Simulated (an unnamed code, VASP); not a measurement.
## Cross-check of Mg64H127 (V_H hop (2.5 A)) between VASP and the unnamed code

One calculation is typed for both programs; each brings its own data sets. How far apart do they land? Of the first pair: The structure shown is the start of the unnamed-code relaxation below; VASP solves that cell, so the two are compared at the walk's first step.

Program: the unnamed code. Level of theory: plane waves, with VASP 6.6.1 beside it; PBEsol. Results are calculated unless marked as measured.

**1. Starting point**

The cell holds 191 atoms: 64 Mg and 127 H. Its edges and angles: a = 14.567 Å, b = 13.265 Å, c = 14.018 Å, α = 64.5°, β = 55.3°, γ = 60.3°. It derives from MgH2 (MgH2 (Pbcn)). Nearest the centre at fractional (0.625, 0.374, 0.375): H135 at 1.25 Å, Mg37 at 1.53 Å, Mg33 at 1.54 Å, H142 at 2.37 Å, H160 at 2.38 Å, H139 at 2.46 Å, H102 at 2.49 Å, H82 at 3.07 Å. The cell carries charge +1.

**2. The unnamed code: relaxation, PBEsol**

The unnamed code runs on its default PAW (the set named soft_2) files.

The two programs are compared at the cell with which this relaxation starts, whose forces are those of its first step.

The input, input.yaml:

```yaml
crystal:
  lattice:
    - [0.0, 10.78733776, 9.78929049]
    - [8.95206302, 0.0, 9.78929049]
    - [8.95206302, 10.78733776, 0.0]
  atoms:
    - { symbol: Mg, position: [0.01980071, 0.35564766, 0.39431193] }
    - { symbol: Mg, position: [0.26992631, 0.10324919, 0.14651948] }
[... 11 atom lines left out ...]
    - { symbol: H, position: [0.43765688, 0.0192866, 0.36371523] }
[... 5 atom lines left out ...]
    - { symbol: H, position: [0.31057478, 0.22734502, 0.38581927] }
[... 1 atom line left out ...]
    - { symbol: H, position: [0.26808865, 0.44670794, 0.43306515] }
[... 1 atom line left out ...]
    - { symbol: H, position: [0.35389957, 0.4350384, 0.19912639] }
[... 8 atom lines left out ...]
    - { symbol: H, position: [0.14695945, 0.06543716, 0.79989369] }
[... 1 atom line left out ...]
    - { symbol: H, position: [0.23872619, 0.05146619, 0.56390467] }
    - { symbol: H, position: [0.48549741, 0.29358871, 0.82977245] }
    - { symbol: H, position: [0.19019498, 0.2721347, 0.61237007] }
[... 1 atom line left out ...]
    - { symbol: H, position: [0.17594648, 0.36351632, 0.77116914] }
    - { symbol: H, position: [0.42648239, 0.11907591, 0.51912699] }
[... 1 atom line left out ...]
    - { symbol: H, position: [0.32500642, 0.13965188, 0.7270717] }
    - { symbol: H, position: [0.06188682, 0.47906789, 0.634411] }
[... 3 atom lines left out ...]
    - { symbol: H, position: [0.10310035, 0.18629182, 0.9492865] }
[... 2 atom lines left out ...]
    - { symbol: Mg, position: [0.27018851, 0.60497566, 0.14564484] }
[... 17 atom lines left out ...]
    - { symbol: H, position: [0.31246941, 0.72707757, 0.38763902] }
[... 8 atom lines left out ...]
    - { symbol: Mg, position: [0.23007923, 0.89548176, 0.85447886] }
    - { symbol: Mg, position: [0.47962498, 0.64659119, 0.60469752] }
[... 3 atom lines left out ...]
    - { symbol: H, position: [0.39580525, 0.81356372, 0.54970817] }
[... 5 atom lines left out ...]
    - { symbol: H, position: [0.43103308, 0.60547862, 0.52098171] }
[... 7 atom lines left out ...]
    - { symbol: H, position: [0.35418571, 0.93722555, 0.69863979] }
[... 5 atom lines left out ...]
    - { symbol: Mg, position: [0.97987115, 0.14490083, 0.10487678] }
[... 5 atom lines left out ...]
    - { symbol: H, position: [0.98219383, 0.30447757, 0.31476826] }
[... 6 atom lines left out ...]
    - { symbol: H, position: [0.81070777, 0.2287421, 0.38625583] }
[... 4 atom lines left out ...]
    - { symbol: Mg, position: [0.52042992, 0.35458042, 0.90116966] }
[... 8 atom lines left out ...]
    - { symbol: H, position: [0.89463704, 0.31475041, 0.54875687] }
    - { symbol: H, position: [0.73629879, 0.05270024, 0.56463124] }
[... 1 atom line left out ...]
    - { symbol: H, position: [0.68308074, 0.27460559, 0.61027135] }
    - { symbol: H, position: [0.93949151, 0.02185215, 0.86248114] }
    - { symbol: H, position: [0.67438292, 0.36330441, 0.77100032] }
    - { symbol: H, position: [0.92285937, 0.11573377, 0.5215515] }
[... 1 atom line left out ...]
    - { symbol: H, position: [0.82156257, 0.13908368, 0.72827877] }
    - { symbol: H, position: [0.55932288, 0.47905012, 0.63568436] }
    - { symbol: H, position: [0.81046945, 0.22893803, 0.88638049] }
[... 1 atom line left out ...]
    - { symbol: H, position: [0.75889573, 0.44966482, 0.9373408] }
    - { symbol: H, position: [0.60359238, 0.18533116, 0.95169257] }
    - { symbol: H, position: [0.85413755, 0.43591385, 0.69673365] }
[... 2 atom lines left out ...]
    - { symbol: Mg, position: [0.73031002, 0.8957673, 0.10464842] }
[... 1 atom line left out ...]
    - { symbol: Mg, position: [0.72997769, 0.89511694, 0.35525968] }
[... 5 atom lines left out ...]
    - { symbol: H, position: [0.73696483, 0.54994095, 0.06580071] }
[... 1 atom line left out ...]
    - { symbol: H, position: [0.68873339, 0.77345331, 0.11236311] }
[... 3 atom lines left out ...]
    - { symbol: H, position: [0.57331838, 0.88746156, 0.47841655] }
[... 1 atom line left out ...]
    - { symbol: H, position: [0.56080064, 0.97761323, 0.13743597] }
[... 6 atom lines left out ...]
    - { symbol: Mg, position: [0.76958654, 0.60588642, 0.64385831] }
[... 2 atom lines left out ...]
    - { symbol: Mg, position: [0.73050961, 0.89438084, 0.85507352] }
[... 1 atom line left out ...]
    - { symbol: Mg, position: [0.52018533, 0.85598612, 0.64499344] }
[... 16 atom lines left out ...]
    - { symbol: H, position: [0.8528061, 0.93640881, 0.6991497] }
total_charge: 1
basis:
  ecutwfc: 420
  xc_grid: 2
hamiltonian:
  xc: pbesol
kpoints:
  mp_grid: { grid: [1, 1, 1], shift: [0.25, 0.25, 0.25] }
scf:
  occupations: { method: fixed }
  max_iter: 100
output:
  forces: true
relax:
  f_tol: 0.02
  max_steps: 70
  random_displacement: { amplitude: 0.01, seed: 9682 }
```

Command:

```bash
$ dft run input.yaml --threads 4 --pin off --max-ram 14131MiB --backend cpu --events-out ev --progress --plain --runs-dir out
```

Numbers of over 12 decimals in the logs are rounded to 6 here.

The log of the run:

```text
The last accepted step is kept in <dir> (removed where the run ends without a failure and the disk answers)
Engine: dft, aarch64-unknown-linux-gnu
Pseudopotentials: kind: paw
Pseudopotential: Mg, paw, valence charge 10, recommended cutoff 420 eV (normal), Mg.paw
Pseudopotential: H, paw, valence charge 1, recommended cutoff 420 eV (normal), H.paw
Functional definition: PBEsol
  exchange = pbesol_x
  correlation = pbesol_c
Crystal: 191 atoms, lattice volume = 1890.683 Å³
Basis set: ecut = 420 eV, 36997 PW (Γ), exchange–correlation on 200×180×192 points (8 copies of the dense FFT grid, shifted against one another)
Bands: 574, of which v1, the nominal top of the filled ones, is band 383 counted from 1 (382 counted from 0)
Symmetry: 1 space group operations
k-points: 1
Non-local potential: Mg, projectors of the file, l = 0: 3, l = 1: 2, l = 2: 1
Non-local potential: H, projectors of the file, l = 0: 2, l = 1: 1
PAW form: soft (Blöchl's): semilocal exchange-correlation on the pseudo side does not see the compensation charge
PAW frozen core: Mg, regenerated for the run's functional, and the local potential with it (the file was generated under x = pbe(κ = 0.804, μ = 0.219515), c = pbe(β = 0.066725))
PAW one-centre angular grid: Mg, 110 points (default); XC on 64 Gauss nodes
PAW one-centre angular grid: H, 110 points (default); XC on 64 Gauss nodes
Initial density: superposition of atomic densities (neutral atoms scaled as one to the charged cell's electrons: chi_scale 0, normalization atom), corrected by the library's trained network
Initial wavefunctions: pseudopotential atomic-orbital guess
Functional: x = pbesol(κ = 0.804, μ = 0.123457), c = pbesol(β = 0.046)
SCF iter   1: F=—  HF=-124396.808979 eV  |F-HF|=—  |Δ(HF+E_count)|=         —  Δρ=7.65e-3  dr2=1.32e0  ethr=1.77e-3  ⟨swp⟩=4.0  Hψ=1567  notcnv=0  defer=188
preconditioner: auto → Resta (q_TF=auto, 2.347 Å⁻¹)  ε∞=2.5  [insulator: Δε(μ)=2.077 eV  Ē_g=11.017 eV  n_scr=416 (ndim 8)  ℏωp=13.6 eV  f_vac=0.000  ε∞_Penn≈2.5]
SCF iter   2: F=—  HF=-124396.459044 eV  |F-HF|=—  |Δ(HF+E_count)|=   3.50e-1  Δρ=3.71e-3  dr2=2.84e-1  ethr=1.72e-4  ⟨swp⟩=3.0  Hψ=586  notcnv=0  defer=189
SCF iter   3: F=—  HF=-124396.371607 eV  |F-HF|=—  |Δ(HF+E_count)|=   8.74e-2  Δρ=4.39e-4  dr2=4.80e-3  ethr=3.70e-5  ⟨swp⟩=4.0  Hψ=711  notcnv=0  defer=118
automatic band count: iteration 3 solves 503 bands in place of 574: the levels show a gap, and the empty bands left out lie too high to hold charge; the band table lists the bands solved (type scf.n_extra_bands for more)
SCF iter   4: F=—  HF=-124396.372115 eV  |F-HF|=—  |Δ(HF+E_count)|=   5.09e-4  Δρ=1.25e-4  dr2=4.14e-4  ethr=6.27e-7  ⟨swp⟩=2.0  Hψ=824  notcnv=0  defer=118
SCF iter   5: F=—  HF=-124396.372233 eV  |F-HF|=—  |Δ(HF+E_count)|=   1.18e-4  Δρ=1.95e-5  dr2=8.83e-6  ethr=5.40e-8  ⟨swp⟩=2.0  Hψ=771  notcnv=0  defer=118
SCF iter   6: F=-124396.372234 eV  HF=-124396.372234 eV  |F-HF|=4.60e-8  |Δ(HF+E_count)|=   5.50e-7  Δρ=5.44e-6  dr2=6.06e-7  ethr=1.15e-9  ⟨swp⟩=3.0  Hψ=1273  notcnv=0
SCF 1 converged in 6 iterations: F = -124396.372234 eV  dr2 = 6.06e-7
  greatest PAW one-centre occupation: 1.000 electrons in one spin orbital (limit 2), on the Mg atom at site 119 (counted from 0), in its partial waves of l = 0
relax step   1: F+E_penalty+E_count = -124396.37223357 eV  Δ(F+E_penalty+E_count) = +0.000e0 eV  max|allowed force component| = 1.165e0 eV/Å  Δτ_max = 0.0000 Å  (6 SCF iters, dr2 threshold 1.00e-5 eV, accepted)
Initial density: handed on by an earlier stage of this run
Initial wavefunctions: those handed on with the density
iter 1 solved again at ethr=1.79e-5 eV; its pass at ethr=3.10e-3 eV (dr2=1.37e-1 eV) is discarded
SCF iter   1: F=—  HF=-124397.109085 eV  |F-HF|=—  |Δ(HF+E_count)|=         —  Δρ=3.10e-3  dr2=1.52e-1  ethr=1.79e-5  ⟨swp⟩=2.0  Hψ=1504  notcnv=0  defer=117
automatic band count: iteration 1 solves 503 bands in place of 574: the levels show a gap, and the empty bands left out lie too high to hold charge; the band table lists the bands solved (type scf.n_extra_bands for more)
preconditioner: auto → Resta (q_TF=auto, 2.347 Å⁻¹)  ε∞=3.5  [insulator: Δε(μ)=2.658 eV  Ē_g=8.636 eV  n_scr=416 (ndim 8)  ℏωp=13.6 eV  f_vac=0.002  ε∞_Penn≈3.5]
SCF iter   2: F=—  HF=-124397.099691 eV  |F-HF|=—  |Δ(HF+E_count)|=   9.39e-3  Δρ=1.62e-3  dr2=4.05e-2  ethr=1.79e-5  ⟨swp⟩=3.0  Hψ=707  notcnv=0  defer=118
SCF iter   3: F=—  HF=-124397.100979 eV  |F-HF|=—  |Δ(HF+E_count)|=   1.29e-3  Δρ=1.87e-4  dr2=9.11e-4  ethr=5.29e-6  ⟨swp⟩=3.0  Hψ=825  notcnv=0  defer=118
SCF iter   4: F=—  HF=-124397.101351 eV  |F-HF|=—  |Δ(HF+E_count)|=   3.73e-4  Δρ=3.85e-5  dr2=4.57e-5  ethr=1.19e-7  ⟨swp⟩=2.0  Hψ=771  notcnv=0  defer=118
SCF iter   5: F=-124397.101372 eV  HF=-124397.101372 eV  |F-HF|=3.59e-7  |Δ(HF+E_count)|=   2.03e-5  Δρ=1.28e-5  dr2=4.11e-6  ethr=5.97e-9  ⟨swp⟩=3.0  Hψ=1273  notcnv=0
[...]
- { symbol: H, position: [0.189717, 0.771410, 0.612661] }
    - { symbol: H, position: [0.439357, 0.521152, 0.863725] }
    - { symbol: H, position: [0.175576, 0.862954, 0.771799] }
    - { symbol: H, position: [0.428459, 0.608477, 0.520950] }
    - { symbol: H, position: [0.073620, 0.886678, 0.979105] }
    - { symbol: H, position: [0.324957, 0.635300, 0.728563] }
    - { symbol: H, position: [0.060288, 0.978831, 0.636190] }
    - { symbol: H, position: [0.310361, 0.728221, 0.887679] }
    - { symbol: H, position: [0.011385, 0.699130, 0.685737] }
    - { symbol: H, position: [0.261257, 0.948974, 0.936285] }
    - { symbol: H, position: [0.102896, 0.684654, 0.950215] }
    - { symbol: H, position: [0.353230, 0.935646, 0.699296] }
    - { symbol: Mg, position: [0.495122, 0.356234, 0.414488] }
    - { symbol: Mg, position: [0.770182, 0.103497, 0.145343] }
    - { symbol: Mg, position: [0.739658, 0.397132, 0.076367] }
    - { symbol: Mg, position: [0.980472, 0.144187, 0.354098] }
    - { symbol: Mg, position: [0.737438, 0.395603, 0.366809] }
    - { symbol: Mg, position: [0.979582, 0.144010, 0.106230] }
    - { symbol: Mg, position: [0.520386, 0.354621, 0.145826] }
    - { symbol: Mg, position: [0.767490, 0.103823, 0.396603] }
    - { symbol: H, position: [0.646615, 0.065213, 0.301816] }
    - { symbol: H, position: [0.896101, 0.315506, 0.050175] }
    - { symbol: H, position: [0.738040, 0.050210, 0.065022] }
    - { symbol: H, position: [0.981515, 0.303510, 0.317102] }
    - { symbol: H, position: [0.690477, 0.271008, 0.114448] }
    - { symbol: H, position: [0.937435, 0.022911, 0.362417] }
    - { symbol: H, position: [0.579055, 0.382810, 0.469657] }
    - { symbol: H, position: [0.923417, 0.116843, 0.022190] }
    - { symbol: H, position: [0.818747, 0.144516, 0.229173] }
    - { symbol: H, position: [0.566866, 0.475454, 0.139707] }
    - { symbol: H, position: [0.809389, 0.231127, 0.379298] }
    - { symbol: H, position: [0.512911, 0.199204, 0.186349] }
[...]
- { symbol: Mg, position: [0.517222, 0.354850, 0.897936] }
    - { symbol: Mg, position: [0.769487, 0.106174, 0.644516] }
    - { symbol: Mg, position: [0.729878, 0.396894, 0.607203] }
    - { symbol: Mg, position: [0.979634, 0.145089, 0.854920] }
    - { symbol: Mg, position: [0.729339, 0.395469, 0.848960] }
    - { symbol: Mg, position: [0.979721, 0.145104, 0.604379] }
    - { symbol: Mg, position: [0.520027, 0.355920, 0.644622] }
    - { symbol: Mg, position: [0.769695, 0.105121, 0.895180] }
[...]
- { symbol: Mg, position: [0.519846, 0.855043, 0.394732] }
    - { symbol: Mg, position: [0.769262, 0.601747, 0.145368] }
    - { symbol: Mg, position: [0.729711, 0.894049, 0.105105] }
    - { symbol: Mg, position: [0.982315, 0.644852, 0.354610] }
    - { symbol: Mg, position: [0.729387, 0.895733, 0.355363] }
    - { symbol: Mg, position: [0.978793, 0.644138, 0.106064] }
    - { symbol: Mg, position: [0.520271, 0.854296, 0.144860] }
    - { symbol: Mg, position: [0.770091, 0.610572, 0.396044] }
[...]
- { symbol: Mg, position: [0.519365, 0.855608, 0.895126] }
    - { symbol: Mg, position: [0.770084, 0.607052, 0.643676] }
    - { symbol: Mg, position: [0.730188, 0.894423, 0.605662] }
    - { symbol: Mg, position: [0.980625, 0.644728, 0.855482] }
    - { symbol: Mg, position: [0.729516, 0.896836, 0.854597] }
    - { symbol: Mg, position: [0.980015, 0.646771, 0.603536] }
    - { symbol: Mg, position: [0.519521, 0.854392, 0.645423] }
    - { symbol: Mg, position: [0.770692, 0.612498, 0.889260] }
[...]
- { symbol: H, position: [0.574543, 0.886245, 0.978470] }
    - { symbol: H, position: [0.824561, 0.639050, 0.725641] }
    - { symbol: H, position: [0.561096, 0.976629, 0.637779] }
    - { symbol: H, position: [0.811202, 0.730562, 0.886775] }
    - { symbol: H, position: [0.510426, 0.699505, 0.686061] }
    - { symbol: H, position: [0.760886, 0.949775, 0.935958] }
    - { symbol: H, position: [0.604003, 0.685460, 0.948921] }
    - { symbol: H, position: [0.853241, 0.936703, 0.698733] }
```

Elapsed: 2.5 min, on 4 threads of Arm Neoverse V2, shared host; peak memory 4.2 GiB.

**3. VASP: single point, PBEsol, start cell, pair 1**

The same cell, functional and mesh now go to VASP, with its own data sets.

Lines of VASP's logs that name or quote its potential files are left out.

The input, INCAR:

```
SYSTEM = Mg64H127
PREC = Accurate
ENCUT = 520
EDIFF = 1E-06
NELM = 120
ISMEAR = 0
SIGMA = 0.01
LREAL = Auto
ALGO = Normal
GGA = PS
NELECT = 254
NBANDS = 260
LORBIT = 11
LWAVE = .FALSE.
LCHARG = .FALSE.
ISIF = 2
ISYM = 0
LASPH = .TRUE.
GGA_COMPAT = .FALSE.
EFERMI = MIDGAP
```

The input, POSCAR:

```
Mg64H127
1.0
    0.0000000000     10.7873377550      9.7892904868
    8.9520630226      0.0000000000      9.7892904868
    8.9520630226     10.7873377550      0.0000000000
Mg H
64 127
Direct
    0.0193306802      0.3553485680      0.3951741867
    0.2701277085      0.1024661996      0.1470510340
[... 11 atom lines left out ...]
    0.4800296084      0.1491824891      0.6044950691
[... 5 atom lines left out ...]
    0.4795600774      0.6460017817      0.3546614149
[... 1 atom line left out ...]
    0.4801735499      0.6433636477      0.1063757122
[... 1 atom line left out ...]
    0.2699736211      0.6062965244      0.3953223178
[... 8 atom lines left out ...]
    0.5198655058      0.3547546735      0.3946588397
[... 1 atom line left out ...]
    0.7293028605      0.3952156135      0.1057197562
    0.9808528342      0.1441443262      0.3545329048
    0.7306408464      0.3952065288      0.3541721321
[... 1 atom line left out ...]
    0.5204926007      0.3526392174      0.1423988525
    0.7707650654      0.1052097574      0.3944566311
[... 1 atom line left out ...]
    0.7686035125      0.1059837737      0.6447491002
    0.7297643873      0.3949050680      0.6048964277
[... 3 atom lines left out ...]
    0.5199105575      0.3544295197      0.6448934271
[... 2 atom lines left out ...]
    0.7701035638      0.6091169239      0.1400214571
[... 17 atom lines left out ...]
    0.4884746434      0.3004812070      0.3151673856
[... 8 atom lines left out ...]
    0.0100287089      0.1997329692      0.1870505008
    0.2685175363      0.4471278937      0.4322430379
[... 3 atom lines left out ...]
    0.3961650969      0.3146587375      0.5512603228
[... 5 atom lines left out ...]
    0.4272257256      0.1187651209      0.5192000035
[... 7 atom lines left out ...]
    0.3540948210      0.4338622848      0.6996277246
[... 5 atom lines left out ...]
    0.4386782351      0.5220625880      0.3638511930
[... 5 atom lines left out ...]
    0.3128825877      0.7273116954      0.3867540763
[... 6 atom lines left out ...]
    0.2396155258      0.5496725243      0.5638940330
[... 4 atom lines left out ...]
    0.4302562266      0.6057660484      0.5216688205
[... 8 atom lines left out ...]
    0.6457494263      0.0649248569      0.3027035871
    0.8960626893      0.3144705986      0.0501907081
[... 1 atom line left out ...]
    0.9828249818      0.3041799362      0.3150121971
    0.6868630100      0.2713773254      0.1167136645
    0.9380762061      0.0228671853      0.3631416030
    0.5753616300      0.3844115030      0.4799274746
[... 1 atom line left out ...]
    0.8208562433      0.1415556917      0.2289062891
    0.5580906992      0.4749422886      0.1464061074
    0.8100343351      0.2291372998      0.3860515104
[... 1 atom line left out ...]
    0.7611326032      0.4499320818      0.4360104077
    0.6046292497      0.1854243309      0.4489002919
    0.8537106101      0.4362535622      0.1996375151
[... 2 atom lines left out ...]
    0.7360619922      0.0526051752      0.5654812911
[... 1 atom line left out ...]
    0.6831454978      0.2739550206      0.6100314951
[... 5 atom lines left out ...]
    0.5595562209      0.4787336341      0.6363329126
[... 1 atom line left out ...]
    0.5107914342      0.2015183097      0.6885230115
[... 3 atom lines left out ...]
    0.6456406525      0.5640917603      0.3015282628
[... 1 atom line left out ...]
    0.7364368852      0.5506013344      0.0654449318
[... 6 atom lines left out ...]
    0.8243081101      0.6341561187      0.2285993133
[... 2 atom lines left out ...]
    0.5134715001      0.6968349073      0.1860078498
[... 1 atom line left out ...]
    0.6024380877      0.6846760313      0.4484684712
[... 16 atom lines left out ...]
    0.8534981341      0.9365480417      0.6989964091
```

The input, KPOINTS:

```
Points of the shifted mesh
1
Reciprocal
 0.2500000000  0.2500000000  0.2500000000 1
```

Potentials, in the order of the species: Mg and H (PBE family, release 64).

Command:

```bash
$ export OMP_NUM_THREADS=3
$ mpirun -np 1 vasp_std
```

The log of the run:

```text
[banner, memory and clock lines left out]
running    1 mpi-ranks, on    1 nodes
[...]
Offloading initialized ...    1 GPUs detected
[...]
|                                                                             |
|               ----> ADVICE to this user running VASP <----                  |
|                                                                             |
|     You enforced a specific xc type in the INCAR file but a different       |
|     [... a line on the potential file left out ...]
|     I HOPE YOU KNOW WHAT YOU ARE DOING!                                     |
|                                                                             |

 LDA part: xc-table for (Slater+PW92), standard interpolation
 POSCAR, INCAR and KPOINTS ok, starting setup
[...]
entering main loop
       N       E                     dE             d eps       ncg     rms          rms(c)
DAV:   1     0.164884351585E+03    0.16488E+03   -0.84603E+04   520   0.769E+02
DAV:   2    -0.547830360422E+03   -0.71271E+03   -0.67286E+03   588   0.120E+02
DAV:   3    -0.601288991997E+03   -0.53459E+02   -0.53066E+02   648   0.314E+01
DAV:   4    -0.601755748161E+03   -0.46676E+00   -0.46638E+00   624   0.313E+00
DAV:   5    -0.601760485022E+03   -0.47369E-02   -0.47367E-02   632   0.350E-01BRMIX: very serious problems
 the old and the new charge density differ
 old charge density:   255.00000 new  254.00000
    0.342E+01
DAV:   6    -0.574419464148E+03    0.27341E+02   -0.14821E+01   608   0.467E+00    0.176E+01
DAV:   7    -0.564532446263E+03    0.98870E+01   -0.20640E+01   592   0.580E+00    0.261E+00
DAV:   8    -0.564707715068E+03   -0.17527E+00   -0.84239E-01   600   0.131E+00    0.783E-01
DAV:   9    -0.564697915824E+03    0.97992E-02   -0.71757E-02   608   0.371E-01    0.367E-01
[...]
DAV:  13    -0.564696272743E+03   -0.18844E-04   -0.16749E-04   616   0.205E-02    0.143E-02
DAV:  14    -0.564696269816E+03    0.29276E-05   -0.28211E-05   608   0.834E-03    0.682E-03
DAV:  15    -0.564696269453E+03    0.36282E-06   -0.87525E-06   568   0.386E-03
   1 F= -.56469627E+03 E0= -.56469627E+03  d E =0.000000E+00
```

Parts of OUTCAR (step 3):

```text
  FREE ENERGIE OF THE ION-ELECTRON SYSTEM (eV)
  ---------------------------------------------------
  free  energy   TOTEN  =      -564.6962694528 eV

  energy  without entropy=     -564.6962694528  energy(sigma->0) =     -564.69626945
```

The run ends at a pressure of -0.67 GPa, with forces up to 1.5 eV/Å.

(Continued in part 2 of 2.)

[Lines on the potential files, build, host, timing and source positions are cut from VASP's logs without a mark.]

[Logs are printed without paths, hosts, clocks, repeated set-up lines and the standing remarks that a program may print on its own settings, such as how far it seeks lower states.]

[Hosts, paths, dates, database ids (printed as entryN), source tags and the programs' standing remarks are cut or masked in the printed files.]

[VASP runs that did not converge can be left out without a line of their own.]
